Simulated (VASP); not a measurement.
# CaMg (Pm-3m) in VASP: single point with r2SCAN

Aim: the single point of CaMg with r2SCAN.

All numbers are computed with VASP 6.6.1; they aren't measurements. Logs are shortened: lines on timing, memory, paths and dates and some standing lists are left out, and cuts for length are marked.

## (1) The cell of the first run

Symmetry: Pm-3m, No. 221, cubic system. The conventional cell has a = 4.048 Å, b = 4.048 Å, c = 4.048 Å, α = 90.00°, β = 90.00°, γ = 90.00°. Ca (site symmetry m-3m) has 8 Mg at 3.51 Å and 6 Ca at 4.05 Å within 4.6 Å. Within 4.6 Å of Mg (site symmetry m-3m) lie 8 Ca at 3.51 Å and 6 Mg at 4.05 Å.

## (2) Single point, r2SCAN (33.16 Å³/atom)

POSCAR reads:

```
CaMg
1.0
    4.0476082110      0.0000000000      0.0000000000
    0.0000000000      4.0476082110      0.0000000000
    0.0000000000      0.0000000000      4.0476082110
Ca Mg
1 1
Direct
    0.0000000000      0.0000000000      0.0000000000
    0.5000000000      0.5000000000      0.5000000000
```

INCAR.step1 reads:

```
SYSTEM = CaMg
PREC     = Accurate       ! precision mode
ENCUT    = 520            ! plane-wave cutoff, eV
ISMEAR   = 0              ! smearing method
SIGMA    = 0.1            ! smearing width, eV
LREAL    = .False.        ! projectors in reciprocal space
LASPH    = .True.         ! aspherical terms in the spheres
NELM     = 80             ! most SCF steps
NBANDS   = 13             ! bands
GGA      = PE             ! functional
ALGO     = Normal         ! electronic algorithm
EDIFF    = 1E-4           ! SCF threshold, eV
LWAVE    = .True.         ! write WAVECAR
LCHARG   = .False.        ! write CHGCAR
```

INCAR.step2 reads:

```
SYSTEM = CaMg
PREC     = Accurate       ! precision mode
ENCUT    = 520            ! plane-wave cutoff, eV
EDIFF    = 1E-6           ! SCF threshold, eV
ISMEAR   = 0              ! smearing method
SIGMA    = 0.1            ! smearing width, eV
LREAL    = .False.        ! projectors in reciprocal space
LASPH    = .True.         ! aspherical terms in the spheres
NELM     = 80             ! most SCF steps
ALGO     = Normal         ! electronic algorithm
ISIF     = 2              ! what is computed and relaxed
LWAVE    = .False.        ! write WAVECAR
LCHARG   = .False.        ! write CHGCAR
METAGGA  = R2SCAN         ! meta-GGA
LMIXTAU  = .True.       
NBANDS   = 13             ! bands
ISTART   = 1
```

KPOINTS reads:

```
regular mesh
0
Gamma
  10 10 10
  0 0 0
```

Potentials or basis: VASP PAW PBE potentials, release 64 (Ca_sv, Mg).

Command:

```
$ cat potpaw_PBE.64/Ca_sv/POTCAR potpaw_PBE.64/Mg/POTCAR > POTCAR
$ cp INCAR.step1 INCAR
$ mpirun -np 1 vasp_std > vasp.out
$ cp INCAR.step2 INCAR
$ mpirun -np 1 vasp_std > vasp.out
```

OUTCAR:

```text
SYSTEM = CaMg
   PREC = Accurate
   ENCUT = 520
   EDIFF = 1E-6
   ISMEAR = 0
   LREAL = .False.
   LASPH = .True.
   NELM = 80
   ISIF = 2
   METAGGA = R2SCAN
   ISTART = 1

 ion  position               nearest neighbor table
   1  0.000  0.000  0.000-
   2  0.500  0.500  0.500-

  LATTYP: Found a simple cubic cell.
 ALAT       =     4.0476082110

  Lattice vectors:

 A1 = (   4.0476082110,   0.0000000000,   0.0000000000)
 A2 = (   0.0000000000,   4.0476082110,   0.0000000000)
 A3 = (   0.0000000000,   0.0000000000,   4.0476082110)

Analysis of symmetry for initial positions (statically):
=====================================================================
 Subroutine PRICEL returns:
 Original cell was already a primitive cell.

 Routine SETGRP: Setting up the symmetry group for a
 simple cubic supercell.

 Subroutine GETGRP returns: Found 48 space group operations
 (whereof 48 operations were pure point group operations)
 out of a pool of 48 trial point group operations.

The static configuration has the point symmetry O_h .

Analysis of symmetry for dynamics (positions and initial velocities):
=====================================================================
 Subroutine PRICEL returns:
 Original cell was already a primitive cell.

 Routine SETGRP: Setting up the symmetry group for a
 simple cubic supercell.

 Subroutine GETGRP returns: Found 48 space group operations
 (whereof 48 operations were pure point group operations)
 out of a pool of 48 trial point group operations.

The dynamic configuration has the point symmetry O_h .

 Subroutine INISYM returns: Found 48 space group operations
 (whereof 48 operations are pure point group operations),
 and found     1 'primitive' translations

----------------------------------------------------------------------------------------

                                     Primitive cell

  volume of cell :      66.3125

  direct lattice vectors                    reciprocal lattice vectors
     4.047608211  0.000000000  0.000000000     0.247059485  0.000000000  0.000000000
     0.000000000  4.047608211  0.000000000     0.000000000  0.247059485  0.000000000
     0.000000000  0.000000000  4.047608211     0.000000000  0.000000000  0.247059485

  length of vectors
     4.047608211  4.047608211  4.047608211     0.247059485  0.247059485  0.247059485

  position of ions in fractional coordinates (direct lattice)
     0.000000000  0.000000000  0.000000000
     0.500000000  0.500000000  0.500000000

  ion indices of the primitive-cell ions
   primitive index   ion index
                 1           1
                 2           2

----------------------------------------------------------------------------------------

 KPOINTS: regular mesh

Automatic generation of k-mesh.
 Grid dimensions read from file:
 generate k-points for:   10   10   10

 Generating k-lattice:

  Cartesian coordinates                     Fractional coordinates (reciprocal lattice)
     0.024705948  0.000000000  0.000000000     0.100000000  0.000000000  0.000000000
     0.000000000  0.024705948  0.000000000     0.000000000  0.100000000  0.000000000
     0.000000000  0.000000000  0.024705948     0.000000000  0.000000000  0.100000000

  Length of vectors
     0.024705948  0.024705948  0.024705948

  Shift w.r.t. Gamma in fractional coordinates (k-lattice)
     0.000000000  0.000000000  0.000000000

 Subroutine IBZKPT returns following result:
 ===========================================

 Found     56 irreducible k-points:

 Following reciprocal coordinates:
            Coordinates               Weight
  0.000000  0.000000  0.000000      1.000000
  0.100000  0.000000  0.000000      6.000000
  0.200000  0.000000  0.000000      6.000000
  0.300000  0.000000  0.000000      6.000000
  0.400000  0.000000  0.000000      6.000000
  0.500000  0.000000  0.000000      3.000000
[... 16 lines left out ...]
  0.200000  0.100000  0.100000     24.000000
  0.300000  0.100000  0.100000     24.000000
 [... further k-points ...]
   k-points           NKPTS =     56   k-points in BZ     NKDIM =     56   number of bands    NBANDS=     13
   number of dos      NEDOS =    301   number of ions     NIONS =      2
   total plane-waves  NPLWV =  27000
   dimension x,y,z NGX =    30 NGY =   30 NGZ =   30
   dimension x,y,z NGXF=    60 NGYF=   60 NGZF=   60
   ions per type =               1   1
   NGX,Y,Z   is equivalent  to a cutoff of  12.32, 12.32, 12.32 a.u.
   NGXF,Y,Z  is equivalent  to a cutoff of  24.64, 24.64, 24.64 a.u.
 SYSTEM =  CaMg
   PREC   = accura    normal or accurate (medium, high low for compatibility)
   ISTART =      1    job   : 0-new  1-cont  2-samecut
   ICHARG =      0    charge: 1-file 2-atom 10-const
   ISPIN  =      1    spin polarized calculation?
   LNONCOLLINEAR =      F non collinear calculations
   LSORBIT =      F    spin-orbit coupling
   LASPH  =      T    aspherical Exc in radial PAW
   ENCUT  =  520.0 eV  38.22 Ry    6.18 a.u.   7.53  7.53  7.53*2*pi/ulx,y,z
   NELM   =     80;   NELMIN=  2; NELMDL=  0     # of ELM steps
   EDIFF  = 0.1E-05   stopping-criterion for ELM
   LREAL  =      F    real-space projection
   EDIFFG = 0.1E-04   stopping-criterion for IOM
   NSW    =      0    number of steps for IOM
   IBRION =     -1    ionic relax: 0-MD 1-quasi-New 2-CG
   NFREE  =      0    steps in history (QN), initial steepest desc. (CG)
   ISIF   =      2    stress and relaxation
   ISYM   =      2    0-nonsym 1-usesym 2-fastsym
   POTIM  = 0.5000    time-step for ionic-motion
   TEBEG  =    0.0;   TEEND  =   0.0 temperature during run
   PSTRESS=    0.0 pullay stress
   NELECT =      12.0000    total number of electrons
   NUPDOWN=      -1.0000    fix difference up-down
   EMIN   =  10.00;   EMAX   =-10.00  energy-range for DOS
   EFERMI =   0.00;   METHOD = LEGACY
   ISMEAR =     0;   SIGMA  =   0.10  broadening in eV -4-tet -1-fermi 0-gaus
   EFERMI_NEDOS =   21; number of points for ismear=-14 and -15
   IALGO  =     38    algorithm
   IMIX   =      4    mixing-type and parameters
     AMIX     =   0.40;   BMIX     =  1.00
     AMIX_MAG =   1.60;   BMIX_MAG =  1.00
  volume/ion in A,a.u.               =      33.16       223.75
  Fermi-wavevector in a.u.,A,eV,Ry     =   0.925984  1.749856 11.666264  0.857446
  Thomas-Fermi vector in A             =   2.051897
   LORBIT       =      0    0 simple, 1 ext, 2 COOP (PROOUT), +10 PAW based schemes
   METAGGA = R2SCAN    functional components
   LHFCALC =     F    Hartree Fock is set to
   AEXX    =    0.0000 exact exchange contribution
   IVDW    =     0    specifies the selected vdW correction
   LEPSILON=     F    determine dielectric tensor
   LRPA    =     F    only Hartree local field effects (RPA)
 non-spin polarized calculation
 Gauss-broadening in eV      SIGMA  =   0.10
  energy-cutoff  :      520.00
  volume of cell :       66.31
 maximum number of plane-waves:      1806
   NGX = 15   NGY = 15   NGZ = 15

 number of electron      12.0000001 magnetization

 Free energy of the ion-electron system (eV)
  ---------------------------------------------------
  ext. energy  EPLUGINS =         0.00000000
  ---------------------------------------------------
  free energy    TOTEN  =       -11.32482022 eV

  energy without entropy =      -11.31392525  energy(sigma->0) =      -11.31937274

 E-fermi :   1.9065     XC(G=0):  -8.4671

 val. band max:        1.8757789547   @ k =   0.4000   0.4000   0.3000
 cond. band min:       1.9065174456   @ k =   0.5000   0.4000   0.2000
 fundamental gap:      0.0307384909
 Fermi energy:         1.9064511332

 k-point     1 :       0.0000    0.0000    0.0000
  band No.  band energies     occupation
      1     -41.5006      2.00000
      2     -21.5901      2.00000
      3     -21.5901      2.00000
      4     -21.5901      2.00000
      5      -3.3667      2.00000
      6       3.1690      0.00000
      7       3.1690      0.00000
      8       5.9898      0.00000
      9       5.9898      0.00000
     10       5.9898      0.00000
     11       6.0195      0.00000
     12       6.0195      0.00000
     13       6.0195      0.00000

 k-point     2 :       0.1000    0.0000    0.0000
  band No.  band energies     occupation
      1     -41.5003      2.00000
      2     -21.5957      2.00000
      3     -21.5896      2.00000
      4     -21.5896      2.00000
      5      -3.2616      2.00000
      6       2.9398      0.00000
      7       3.2289      0.00000
      8       5.4847      0.00000
      9       5.4847      0.00000
     10       5.8122      0.00000
     11       6.0352      0.00000
     12       6.5946      0.00000
     13       6.5946      0.00000

 k-point     3 :       0.2000    0.0000    0.0000
  band No.  band energies     occupation
      1     -41.4996      2.00000
      2     -21.6102      2.00000
      3     -21.5883      2.00000
      4     -21.5883      2.00000
      5      -2.9502      2.00000
      6       2.2291      0.00001
      7       3.3983      0.00000
      8       5.0509      0.00000
      9       5.0509      0.00000
     10       5.7583      0.00000
     11       6.0769      0.00000
     12       7.2465      0.00000
     13       7.2465      0.00000
[... 305 lines left out ...]
 k-point    23 :       0.2000    0.1000    0.1000
  band No.  band energies     occupation
      1     -41.4990      2.00000
      2     -21.6091      2.00000
      3     -21.5935      2.00000
      4     -21.5931      2.00000
      5      -2.7474      2.00000
      6       2.3525      0.00000
      7       3.1289      0.00000
      8       4.4576      0.00000
      9       5.0191      0.00000
     10       5.6194      0.00000
     11       6.3509      0.00000
     12       7.1867      0.00000
     13       7.2192      0.00000

 k-point    24 :       0.3000    0.1000    0.1000
  band No.  band energies     occupation
      1     -41.4980      2.00000
      2     -21.6268      2.00000
      3     -21.5919      2.00000
      4     -21.5915      2.00000
      5      -2.2504      2.00000
      6       1.3783      2.00000
      7       3.3766      0.00000
      8       4.4342      0.00000
      9       4.6216      0.00000
     10       5.7311      0.00000
     11       6.3324      0.00000
     12       7.6292      0.00000
     13       7.8074      0.00000

 [... further k-points ...]

------------------------ aborting loop because EDIFF is reached ----------------------------------------

  FORCE on cell =-STRESS in cart. coord.  units (eV):
  Direction    XX          YY          ZZ          XY          YZ          ZX
  --------------------------------------------------------------------------------------
  -------------------------------------------------------------------------------------
  Total       -0.5586649     -0.5586649     -0.5586649      0.0000000     -0.0000000      0.0000000
  in kB      -13.4979117    -13.4979117    -13.4979117      0.0000000     -0.0000000      0.0000000
  external PRESSURE =     -13.4979117 kB  Pullay stress =       0.0000000 kB

 VOLUME and BASIS-vectors are now :
 -----------------------------------------------------------------------------
  energy-cutoff  :      520.00
  volume of cell :       66.31
      direct lattice vectors                 reciprocal lattice vectors
     4.047608211  0.000000000  0.000000000     0.247059485  0.000000000  0.000000000
     0.000000000  4.047608211  0.000000000     0.000000000  0.247059485  0.000000000
     0.000000000  0.000000000  4.047608211     0.000000000  0.000000000  0.247059485

 POSITION                                       TOTAL-FORCE (eV/Angst)
 -----------------------------------------------------------------------------------
      0.00000      0.00000      0.00000         0.000000      0.000000      0.000000
      2.02380      2.02380      2.02380         0.000000      0.000000      0.000000
 -----------------------------------------------------------------------------------
    total drift:                                0.000000     -0.000000     -0.000000

  FREE ENERGIE OF THE ION-ELECTRON SYSTEM (eV)
  ---------------------------------------------------
  free  energy   TOTEN  =       -11.3248202201 eV

  energy  without entropy=      -11.3139252521  energy(sigma->0) =      -11.31937274
```

Run time: 96 s. Hardware: 1 thread of Intel Xeon Platinum 8488C (Sapphire Rapids), shared host; peak memory 0.2 GiB.

Results:

| Property | Result |
| --- | --- |
| Free energy | -11.3248 eV |
| Pressure | -1.3 GPa |
| Band gap on the k mesh | zero (bands 6 and 7 overlap by 1.68 eV) |

Levels at points of the mesh, in eV from the Fermi level:
```tsv
k point	band 3	band 4	band 5	band 6	band 7	band 8	band 9	band 10
(0.00, 0.00, 0.00)	-23.50	-23.50	-5.27	1.26	1.26	4.08	4.08	4.08
(0.50, 0.00, 0.00)	-23.49	-23.49	-3.07	-2.47	2.07	2.54	2.54	4.28
(0.50, 0.50, 0.00)	-23.55	-23.49	-1.82	-0.42	-0.42	0.48	3.15	3.15
(0.50, 0.50, 0.50)	-23.54	-23.54	-0.21	-0.21	-0.21	1.50	2.71	2.71
```

Caveat: the PAW data sets were made with another functional, which shifts forces and pressure a little.

The gap in the log of VASP goes by the Fermi energy; the results here count the filled bands.